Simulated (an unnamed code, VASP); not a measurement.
## InAs in two plane-wave programs

One calculation is typed for both programs; each brings its own data sets. How far apart do they land? Of the first pair: The structure shown is the end of the unnamed-code relaxation below.

Method: plane waves, with VASP 6.6.1 beside it; PBEsol, in the unnamed code.

## 1. Set-up

Symmetry: R3m, No. 160, trigonal system. Conventional cell: a = 4.476 Å, b = 4.476 Å, c = 10.298 Å, α = 90.00°, β = 90.00°, γ = 120.00°. Nearest to As lie 4 In at 2.64 to 2.70 Å. Nearest to In lie 4 As at 2.64 to 2.70 Å. Farther neighbours are not listed.

## 2. The unnamed code: relaxation, PBEsol

The unnamed code runs on its PAW soft_1 files.

This run makes the geometry at which the two programs are then compared.

input.yaml reads:

```yaml
crystal:
  lattice:
    - [-0.1170634007, 3.0482179053, 3.0482179053]
    - [3.0482179053, -0.1170634007, 3.0482179053]
    - [3.0482179053, 3.0482179053, -0.1170634007]
  atoms:
    - { symbol: As, position: [0.7474359139, 0.7474359139, 0.7474359139] }
    - { symbol: In, position: [0.0025640861, 0.0025640861, 0.0025640861] }
  conventional_axes: [[-1, 1, 0], [0, -1, 1], [1, 1, 1]]
kpoints:
  mp_grid: { grid: [12, 12, 12] }
hamiltonian:
  xc: pbesol
  pseudopotentials: { kind: paw, paw: { folder: soft_1 }, xc_functional: pbe }
scf:
  occupations: { method: methfessel_paxton, width: 0.2 }
output:
  forces: true
  stress: true
  eigenvalues: true
relax:
  adjacent_minimum: "off"
  f_tol: 0.001
  max_steps: 60
  cell: { stress_tol: 0.01, fix: [a, b, gamma] }
```

Command:

```
> dft run input.yaml --threads 4 --pin off --max-ram 10240MiB --backend cpu --events-out ev --progress --plain --runs-dir out
```

Numbers of over 12 decimals in the logs are rounded to 6 here.

The log of the run:

```text
Engine: dft, aarch64-unknown-linux-gnu
Pseudopotentials: kind: paw
Pseudopotential: As, paw, valence charge 15, recommended cutoff 420 eV (normal), soft_1/As.paw
Pseudopotential: In, paw, valence charge 13, recommended cutoff 420 eV (normal), soft_1/In.paw
Functional definition: PBEsol
  exchange = pbesol_x
  correlation = pbesol_c
Crystal: 2 atoms, lattice volume = 59.907 Å³
Basis set: ecut = 420 eV, 1181 PW (Γ), exchange–correlation on 60×60×60 points (8 copies of the dense FFT grid, shifted against one another)
Bands: 18, of which v1, the nominal top of the filled ones, is band 14 counted from 1 (13 counted from 0)
Symmetry: 6 space group operations
Space group: R3m (ITA 160), of the structure as read, at distance tolerance 3.9e-5 Å
k-points: 189 of 1728 (time reversal used)
Non-local potential: As, projectors of the file, l = 0: 2, l = 1: 2, l = 2: 3, l = 3: 1
Non-local potential: In, projectors of the file, l = 0: 2, l = 1: 2, l = 2: 2, l = 3: 1
PAW form: soft (Blöchl's): semilocal exchange-correlation on the pseudo side does not see the compensation charge
PAW frozen core: As, regenerated for the run's functional, and the local potential with it (the file was generated under x = pbe(κ = 0.804, μ = 0.219515), c = pbe(β = 0.066725))
PAW frozen core: In, regenerated for the run's functional, and the local potential with it (the file was generated under x = pbe(κ = 0.804, μ = 0.219515), c = pbe(β = 0.066725))
PAW one-centre angular grid: As, 590 points (default); XC on 64 Gauss nodes
PAW one-centre angular grid: In, 590 points (default); XC on 64 Gauss nodes
Initial density: superposition of atomic densities (chi_scale 0.1, normalization cell, long waves kept (reshape's long-wave potential 0.00 eV rms))
Initial wavefunctions: pseudopotential atomic-orbital guess
Functional: x = pbesol(κ = 0.804, μ = 0.123457), c = pbesol(β = 0.046)
SCF iter   1: F=—  HF=-10338.921734 eV  |F-HF|=—  |Δ(HF+E_count)|=         —  Δρ=2.65e-2  dr2=3.38e-1  ethr=3.10e-3  ⟨swp⟩=5.2  Hψ=16973  notcnv=0
preconditioner: auto → Kerker (q_TF=auto, 2.403 Å⁻¹)  [metal: Δε(μ)=0.122 eV  Ē_g=14.339 eV  σ=0.200 eV  W_gap=0.49  n_scr=14 (ndim 8)  ℏωp=20.4 eV  f_vac=0.024  D(μ)=0.04/eV (n_scr^D=0)]
SCF iter   2: F=—  HF=-10338.870128 eV  |F-HF|=—  |Δ(HF+E_count)|=   5.16e-2  S|Δr|=    0.00e0  Δρ=1.67e-2  dr2=1.53e-1  ethr=1.21e-3  ⟨swp⟩=2.0  Hψ=5476  notcnv=0
SCF iter   3: F=—  HF=-10338.834167 eV  |F-HF|=—  |Δ(HF+E_count)|=   3.60e-2  S|Δr|=    0.00e0  Δρ=2.66e-3  dr2=8.64e-3  ethr=5.47e-4  ⟨swp⟩=2.2  Hψ=4581  notcnv=0
SCF iter   4: F=—  HF=-10338.835629 eV  |F-HF|=—  |Δ(HF+E_count)|=   1.46e-3  S|Δr|=    0.00e0  Δρ=1.40e-3  dr2=2.68e-3  ethr=3.08e-5  ⟨swp⟩=2.1  Hψ=5569  notcnv=0
SCF iter   5: F=—  HF=-10338.835675 eV  |F-HF|=—  |Δ(HF+E_count)|=   4.68e-5  S|Δr|=    0.00e0  Δρ=6.09e-4  dr2=4.20e-4  ethr=9.59e-6  ⟨swp⟩=2.0  Hψ=6049  notcnv=0
SCF iter   6: F=—  HF=-10338.836071 eV  |F-HF|=—  |Δ(HF+E_count)|=   3.96e-4  S|Δr|=    0.00e0  Δρ=1.74e-4  dr2=1.97e-5  ethr=1.50e-6  ⟨swp⟩=2.0  Hψ=6048  notcnv=0
SCF iter   7: F=—  HF=-10338.836099 eV  |F-HF|=—  |Δ(HF+E_count)|=   2.83e-5  S|Δr|=    0.00e0  Δρ=4.27e-5  dr2=1.33e-6  ethr=7.03e-8  ⟨swp⟩=2.0  Hψ=6055  notcnv=0
SCF iter   8: F=—  HF=-10338.836102 eV  |F-HF|=—  |Δ(HF+E_count)|=   2.14e-6  S|Δr|=    0.00e0  Δρ=1.29e-5  dr2=1.38e-7  ethr=4.76e-9  ⟨swp⟩=2.0  Hψ=5109  notcnv=0
SCF iter   9: F=-10338.836102 eV  HF=-10338.836102 eV  |F-HF|=2.08e-8  |Δ(HF+E_count)|=   1.34e-7  S|Δr|=    0.00e0  Δρ=4.71e-6  dr2=2.65e-8  ethr=3.57e-10  ⟨swp⟩=5.1  Hψ=15499  notcnv=0
SCF 1 converged in 9 iterations: F = -10338.836102 eV  dr2 = 2.65e-8
  greatest PAW one-centre occupation: 0.999 electrons in one spin orbital (limit 2), on the As atom at site 0 (counted from 0), in its partial waves of l = 2
relax step   1: F+E_penalty+E_count = -10338.83610166 eV  Δ(F+E_penalty+E_count) = +0.000e0 eV  max|allowed force component| = 3.239e-2 eV/Å  Δτ_max = 0.0000 Å  P = -2.873 GPa  Ω = 59.907 Å³  fix = [a, b, gamma]  reactions: a -4.173, b -4.173 GPa  (9 SCF iters, dr2 threshold 1.00e-7 eV, accepted)
[...]
relax step   2: F+E_penalty+E_count = -10338.83662032 eV  Δ(F+E_penalty+E_count) = -5.187e-4 eV  max|allowed force component| = 2.911e-2 eV/Å  Δτ_max = 0.0133 Å  P = -2.600 GPa  Ω = 59.441 Å³  energy of the carried Pulay correction = +5.451e-5 eV  fix = [a, b, gamma]  reactions: a -3.894, b -3.894 GPa  (5 SCF iters, dr2 threshold 1.86e-7 eV, accepted)
[...]
relax step   3: F+E_penalty+E_count = -10338.83686590 eV  Δ(F+E_penalty+E_count) = -2.456e-4 eV  max|allowed force component| = 2.521e-3 eV/Å  Δτ_max = 0.0051 Å  P = -2.673 GPa  Ω = 59.577 Å³  energy of the carried Pulay correction = +3.856e-5 eV  fix = [a, b, gamma]  reactions: a -3.996, b -3.996 GPa  (4 SCF iters, dr2 threshold 5.30e-8 eV, accepted)
[...]
relax step   4: F+E_penalty+E_count = -10338.83686828 eV  Δ(F+E_penalty+E_count) = -2.375e-6 eV  max|allowed force component| = 1.241e-5 eV/Å  Δτ_max = 0.0003 Å  P = -2.666 GPa  Ω = 59.571 Å³  energy of the carried Pulay correction = +3.929e-5 eV  fix = [a, b, gamma]  reactions: a -3.999, b -3.999 GPa  (4 SCF iters, dr2 threshold 1.70e-9 eV, accepted)
[...]
relax step   5: F+E_penalty+E_count = -10338.83682735 eV  Δ(F+E_penalty+E_count) = +4.093e-5 eV  max|allowed force component| = 1.157e-5 eV/Å  Δτ_max = 0.0000 Å  P = -2.666 GPa  Ω = 59.571 Å³  fix = [a, b, gamma]  reactions: a -3.999, b -3.999 GPa  stress off target by 4.40e-4 GPa on what of the cell is left free  SCF on the basis re-selected at this cell (its energy is not comparable with the rows above)  (5 SCF iters)
basis re-selected at this cell: Δ(F+E_penalty+E_count) = +4.093e-5 eV, ΔP = -0.000 GPa vs the last step (what re-selecting the basis moved, of the pressure what is left beyond the Pulay correction that the steps carried, after the strain that the cell walked since its last selection, with what the two solves' SCF thresholds leave and, on support functions, any second-order correction that the steps lacked; it is no m [...]
SCF converged after 5 iterations
Stability not checked: this state was not tested for a lower state beside it, because cold or Methfessel-Paxton smearing, or corrected tetrahedra, fill the levels in a way that the test cannot read (fill_not_monotonic; see scf.lower_state_search)
Free energy (F): -10338.836827 eV
Harris-Foulkes:  -10338.836827 eV  (|F-HF|=3.64e-12)
Internal energy: -10338.837259 eV  (E = F + TS)
E sigma→0 (E₀):  -10338.836935 eV
Entropy (-TS):   0.000431 eV (0.216 meV/atom)
Fermi energy:    6.755584 eV
Step filling:    the computed levels leave a gap of 0.1401 eV = 0.7 smearing widths at the electron count; against every level under it full and every level over it empty, smearing changes F+E_penalty+E_count by +0.143 meV and its σ→0 estimate by +0.036 meV
--- Per-component energies (eV) ---
  E_band       = -343.313238
  E_kinetic    = 314.916732
  E_local      = -3577.397625  (includes V_loc(G=0)·N_el)
  E_nonlocal   = -63.490525
  E_hartree    = 1767.779571
  E_xc         = -210.633412
  E_vxc        = -162.018280  (∫ρ·V_xc dr)
  E_paw        = -6109.358599  (= ΣΔE_a)
  E_vpaw       = -390.882825  (= ΣTr[D̂ρ^β])
  E_aug_tail   = 0.000142  (compensation charges beyond the density's cutoff)
  E_ewald      = -2461.855877
  E_core_change = 1.202334  (= ΣΔE_core)
  E_smearing   = 0.000431  (= −TS)
  E_closure    = 0.000000  (closes the sum)
  Σ components = -10338.836827   (vs F -10338.836827, Δ=0.00e0)
--- Forces (eV/Å), atoms counted from 1 ---
  atom   1  As     0.00001158     0.00001158     0.00001158
  atom   2  In    -0.00001155    -0.00001155    -0.00001155
  max |Σ_I F_I| component: 3.76e-8 eV/Å
--- Stress (GPa, compression-positive) ---
       -2.666149       1.332854       1.332854
        1.332854      -2.666149       1.332854
        1.332854       1.332854      -2.666149
  P = ⅓ Tr σ = -2.6661 GPa (-26.661 kbar)
--- Band table (eV; the first three rows and the last of 189) ---
  k-point 0: bands = [... 10 lower, -4.8391, 5.8515, 6.4859, 6.4859, 6.8169, 10.2422, 10.2422, 10.8899]
  k-point 1: bands = [... 10 lower, -4.7779, 5.0619, 6.4134, 6.6768, 7.1299, 10.3194, 10.3683, 10.9484]
  k-point 2: bands = [... 10 lower, -4.6014, 3.9649, 6.2352, 6.4869, 7.5765, 10.6185, 10.6742, 11.1899]
  k-point 188: bands = [... 10 lower, -3.4057, 1.2731, 5.4864, 5.4864, 6.8591, 10.9050, 10.9050, 13.0327]
--- Relaxed structure (4 steps of the walk, 4 accepted, 1 SCFs on fresh bases) ---
  F+E_penalty+E_count = -10338.83682735 eV   max|allowed force component| = 1.157e-5 eV/Å   (the final SCF, on the basis selected at the relaxed cell)
  cell:  # Å, volume = 59.5709 Å³
    - [-0.128258, 3.037024, 3.037024]
    - [3.037024, -0.128258, 3.037024]
    - [3.037024, 3.037024, -0.128258]
  atoms:
    - { symbol: As, position: [0.746666, 0.746666, 0.746666] }
    - { symbol: In, position: [0.00333377, 0.00333377, 0.00333377] }
```

Elapsed: 24 s, on 4 threads of Arm Neoverse V2, shared host; peak memory 0.55 GiB.

In the SCF lines HF is the Harris–Foulkes energy and dr2 the Hartree energy of the density residual, in eV; the loop may stop once dr2 is under the threshold and the program's other checks hold. Hψ counts applications of the Hamiltonian.

## 3. VASP: single point, PBEsol

The same cell, functional, mesh and smearing now go to VASP, with its own data sets.

Lines of VASP's logs that name or quote its potential files are left out.

INCAR reads:

```
SYSTEM = InAs
PREC = Accurate
ENCUT = 500
EDIFF = 1E-06
NELM = 120
ISMEAR = 1
SIGMA = 0.2
LREAL = .FALSE.
ALGO = Normal
GGA = PS
NBANDS = 15
LORBIT = 11
LWAVE = .FALSE.
LCHARG = .FALSE.
ISIF = 2
LASPH = .TRUE.
GGA_COMPAT = .FALSE.
EFERMI = MIDGAP
KPAR = 2
```

POSCAR reads:

```
InAs
1.0
   -0.1282577969      3.0370235091      3.0370235091
    3.0370235091     -0.1282577969      3.0370235091
    3.0370235091      3.0370235091     -0.1282577969
As In
1 1
Direct
    0.7466662288      0.7466662288      0.7466662288
    0.0033337712      0.0033337712      0.0033337712
```

KPOINTS reads:

```
Automatic mesh
0
Gamma
12 12 12
0 0 0
```

The projector-augmented-wave data sets are As and In_d (PBE family, release 64).

Command:

```
> mpirun -np 2 vasp_std
```

The log of the run:

```text
[banner, memory and clock lines left out]
running    2 mpi-ranks, on    1 nodes
 distrk:  each k-point on    1 cores,    2 groups
 distr:  one band on    1 cores,    1 groups

 POSCAR found type information on POSCAR AsIn
 POSCAR found :  2 types and       2 ions
|                                                                             |
|               ----> ADVICE to this user running VASP <----                  |
|                                                                             |
|     You enforced a specific xc type in the INCAR file but a different       |
|     [... a line on the potential file left out ...]
|     I HOPE YOU KNOW WHAT YOU ARE DOING!                                     |
|                                                                             |

 LDA part: xc-table for (Slater+PW92), standard interpolation
 POSCAR, INCAR and KPOINTS ok, starting setup
 FFT: planning ... GRIDC
 FFT: planning ... GRID_SOFT
 FFT: planning ... GRID
 WAVECAR not read
 entering main loop
       N       E                     dE             d eps       ncg     rms          rms(c)
DAV:   1     0.111089217415E+03    0.11109E+03   -0.81273E+03  5677   0.123E+03
DAV:   2    -0.880513666425E+00   -0.11197E+03   -0.10790E+03  6055   0.295E+02
DAV:   3    -0.850571280732E+01   -0.76252E+01   -0.75811E+01  7280   0.790E+01
DAV:   4    -0.870104401562E+01   -0.19533E+00   -0.19527E+00  6925   0.144E+01
DAV:   5    -0.870939231827E+01   -0.83483E-02   -0.83481E-02  8579   0.250E+00    0.392E+00
DAV:   6    -0.845995334138E+01    0.24944E+00   -0.40072E-01  8904   0.111E+01    0.213E+00
DAV:   7    -0.843377841826E+01    0.26175E-01   -0.98874E-02  7750   0.299E+00    0.656E-01
DAV:   8    -0.843235165172E+01    0.14268E-02   -0.10923E-02  7246   0.122E+00    0.166E-01
DAV:   9    -0.843262140669E+01   -0.26975E-03   -0.85818E-04  7098   0.288E-01    0.940E-02
DAV:  10    -0.843267956026E+01   -0.58154E-04   -0.10301E-04  8798   0.125E-01    0.552E-02
DAV:  11    -0.843270073277E+01   -0.21173E-04   -0.52654E-05  6559   0.898E-02    0.374E-02
DAV:  12    -0.843270038335E+01    0.34942E-06   -0.47613E-06  6412   0.189E-02
   1 F= -.84327004E+01 E0= -.84328413E+01  d E =0.422792E-03
```

Hardware: 2 MPI ranks of Intel Xeon Platinum 8375C at 2.90GHz (Ice Lake), shared host.

Parts of OUTCAR (step 3):

```text
ion  position               nearest neighbor table
   1  0.747  0.747  0.747-   2 2.64   2 2.70   2 2.70   2 2.70
   2  0.003  0.003  0.003-   1 2.64   1 2.70   1 2.70   1 2.70

  LATTYP: Found a trigonal (rhomboedric) cell.
 ALAT       =     4.2969144339
 COS(alpha) =     0.4573607364

 Subroutine GETGRP returns: Found  6 space group operations
 (whereof  6 operations were pure point group operations)

The static configuration has the point symmetry C_3v.

 Found    189 irreducible k-points:

   k-points           NKPTS =    189   k-points in BZ     NKDIM =    189   number of bands    NBANDS=     15

   dimension x,y,z NGX =    32 NGY =   32 NGZ =   32
   dimension x,y,z NGXF=    64 NGYF=   64 NGZF=   64

   ENCUT  =  500.0 eV  36.75 Ry    6.06 a.u.   7.83  7.83  7.83*2*pi/ulx,y,z

   NELECT =      18.0000    total number of electrons

 k-points in reciprocal lattice and weights: Automatic mesh
   0.00000000  0.00000000  0.00000000       0.001
   0.08333333 -0.00000000 -0.00000000       0.003
   0.16666667  0.00000000  0.00000000       0.003
   0.25000000  0.00000000 -0.00000000       0.003
   0.33333333 -0.00000000 -0.00000000       0.003
   0.41666667 -0.00000000 -0.00000000       0.003
   0.50000000  0.00000000 -0.00000000       0.002
   0.08333333  0.08333333 -0.00000000       0.003
   0.16666667  0.08333333  0.00000000       0.007
[...]
-0.41666667  0.50000000  0.41666667       0.003
   0.50000000  0.50000000  0.50000000       0.001

 average (electrostatic) potential at core
       1 -50.1701       2 -97.0677

 E-fermi :   3.8149

 k-point     1 :       0.0000    0.0000    0.0000
  band No.  band energies     occupation
    ...
      6      -7.7776      2.00000
      7       2.9145      2.00000
      8       3.5442      2.06666
      9       3.5442      2.06666
     10       3.8769      0.50278
     11       7.2923     -0.00000
     12       7.2923     -0.00000
     13       7.9395      0.00000
     14      10.7646      0.00000
     15      13.1358      0.00000

 k-point     2 :       0.0833   -0.0000   -0.0000
  band No.  band energies     occupation
    ...
      5     -10.4487      2.00000
      6      -7.7163      2.00000
      7       2.1218      2.00000
      8       3.4715      2.03561
      9       3.7369      1.60808
     10       4.1901     -0.02340
     11       7.3705     -0.00000
     12       7.4186     -0.00000
     13       7.9982      0.00000
     14      11.1422      0.00000
    ...

 k-point     3 :       0.1667    0.0000    0.0000
  band No.  band energies     occupation
    ...
      5     -10.4480      2.00000
      6      -7.5395      2.00000
      7       1.0225      2.00000
      8       3.2928      2.00139
      9       3.5462      2.06723
     10       4.6363     -0.00000
     11       7.6717     -0.00000
     12       7.7250     -0.00000
     13       8.2405      0.00000
     14      11.8015      0.00000
    ...

  Total       -0.9721713     -0.9721713     -0.9721713      0.4970331      0.4970331      0.4970331
  in kB      -26.1468419    -26.1468419    -26.1468419     13.3678555     13.3678555     13.3678555
  external PRESSURE =     -26.1468419 kB  Pullay stress =       0.0000000 kB

  energy-cutoff  :      500.00
  volume of cell :       59.57
      direct lattice vectors                 reciprocal lattice vectors
    -0.128257797  3.037023509  3.037023509    -0.154556374  0.161371313  0.161371313
     3.037023509 -0.128257797  3.037023509     0.161371313 -0.154556374  0.161371313
     3.037023509  3.037023509 -0.128257797     0.161371313  0.161371313 -0.154556374

 POSITION                                       TOTAL-FORCE (eV/Angst)
 -----------------------------------------------------------------------------------
      4.43952      4.43952      4.43952        -0.000749     -0.000749     -0.000749
      0.01982      0.01982      0.01982         0.000749      0.000749      0.000749
 -----------------------------------------------------------------------------------
    total drift:                                0.000015      0.000015      0.000014

  FREE ENERGIE OF THE ION-ELECTRON SYSTEM (eV)
  ---------------------------------------------------
  free  energy   TOTEN  =        -8.4327003833 eV

  energy  without entropy=       -8.4331231757  energy(sigma->0) =       -8.43284131

 total charge
# of ion       s       p       d       tot
------------------------------------------
    1        1.231   1.508   0.019   2.758
    2        0.851   0.665   9.879  11.395
--------------------------------------------------
tot          2.083   2.173   9.898  14.154

[... 3 further parts left out ...]
```

The gap is under twice the smearing width, so the edge states are partly filled and the run can't tell a small gap from a semimetal. Methfessel-Paxton smearing is not meant for a cell with a gap.

## 4. Comparison

Known differences besides the potentials themselves: the data sets hold 28 valence electrons in the unnamed code (on its PAW soft_1 files) and 18 in VASP; the cutoff is 420 eV in the unnamed code and 500 eV in VASP; the unnamed code makes its cores anew for this functional, VASP keeps those of its PBE data sets; the unnamed code's pressure holds a Pulay correction, VASP's none. Total energies have different zeros and are not compared.

Both answers:

```tsv
quantity	unnamed code	VASP	difference
pressure (GPa)	-2.67	-2.61	-0.05
```

## 5. The unnamed code: zone-centre phonons, PBEsol, pair 2

Second derivatives magnify differences that forces hide, and they need a tight electronic threshold. The cell compared in this pair holds 56.39 Å³, against 59.57 Å³ for the pair before.

The cell is taken from a series of runs on this material, whose earlier steps may have relaxed, scaled, displaced or heated it; both programs get it as it stands.

input.yaml, the sections that differ from step 2:

```yaml
crystal:
  lattice:
    - [0.0, 3.0435397172, 3.0435397172]
    - [3.0435397172, 0.0, 3.0435397172]
    - [3.0435397172, 3.0435397172, 0.0]
  atoms:
    - { symbol: As, position: [0.75, 0.75, 0.75] }
    - { symbol: In, position: [0.0, 0.0, 0.0] }
output:
  eigenvalues: true
phonons:
  method: dfpt
# kpoints, hamiltonian, scf: as in step 2
# relax: removed
```

Command:

```
> dft run input.yaml --threads 4 --pin off --max-ram 10240MiB --backend cpu --events-out ev --progress --plain --runs-dir out
```

The log of the run:

```text
zone centre: on kpoints.mp_grid the ground state, and the responses unless they are solved on pairs of k-points, stand on 163 of the mesh's 1728 k-points, reduced under 8 symmetry operations, with k and −k counted as one. Each operation leaves every solved displacement unchanged or reverses it
[...]
Crystal: 2 atoms, lattice volume = 56.385 Å³
[...]
k mesh reduced under 8 symmetry operations, with k and −k counted as one. Each operation leaves every solved displacement unchanged or reverses it
  ASR residual: 5.632e-5 → 0.000e0 eV/Å²; symmetrization residual: 1.853e-5 eV/Å²
  ASR residual per site (eV/Å²): 5.63e-5 3.53e-5
  Γ frequencies (cm⁻¹): 0.00 0.00 0.00 207.97 207.97 207.97
  non-analytic LO–TO correction: not included (Born effective charges unavailable; polar crystals: no LO–TO splitting at Γ)
[key lines of the parts left out:]
SCF converged after 10 iterations
Free energy (F): -10338.896389 eV
Fermi energy:    7.321092 eV
```

Run time: 12 s. Hardware: 4 threads of Arm Neoverse V2, shared host; peak memory 0.76 GiB.

(Continued in part 2 of 2.)

[Lines on the potential files, build, host, timing and source positions are cut from VASP's logs without a mark.]

[Logs are printed without paths, hosts, clocks, repeated set-up lines and the standing remarks that a program may print on its own settings, such as how far it seeks lower states.]

[Hosts, paths, dates, database ids (printed as entryN), source tags and the programs' standing remarks are cut or masked in the printed files.]

[VASP runs that did not converge can be left out without a line of their own.]
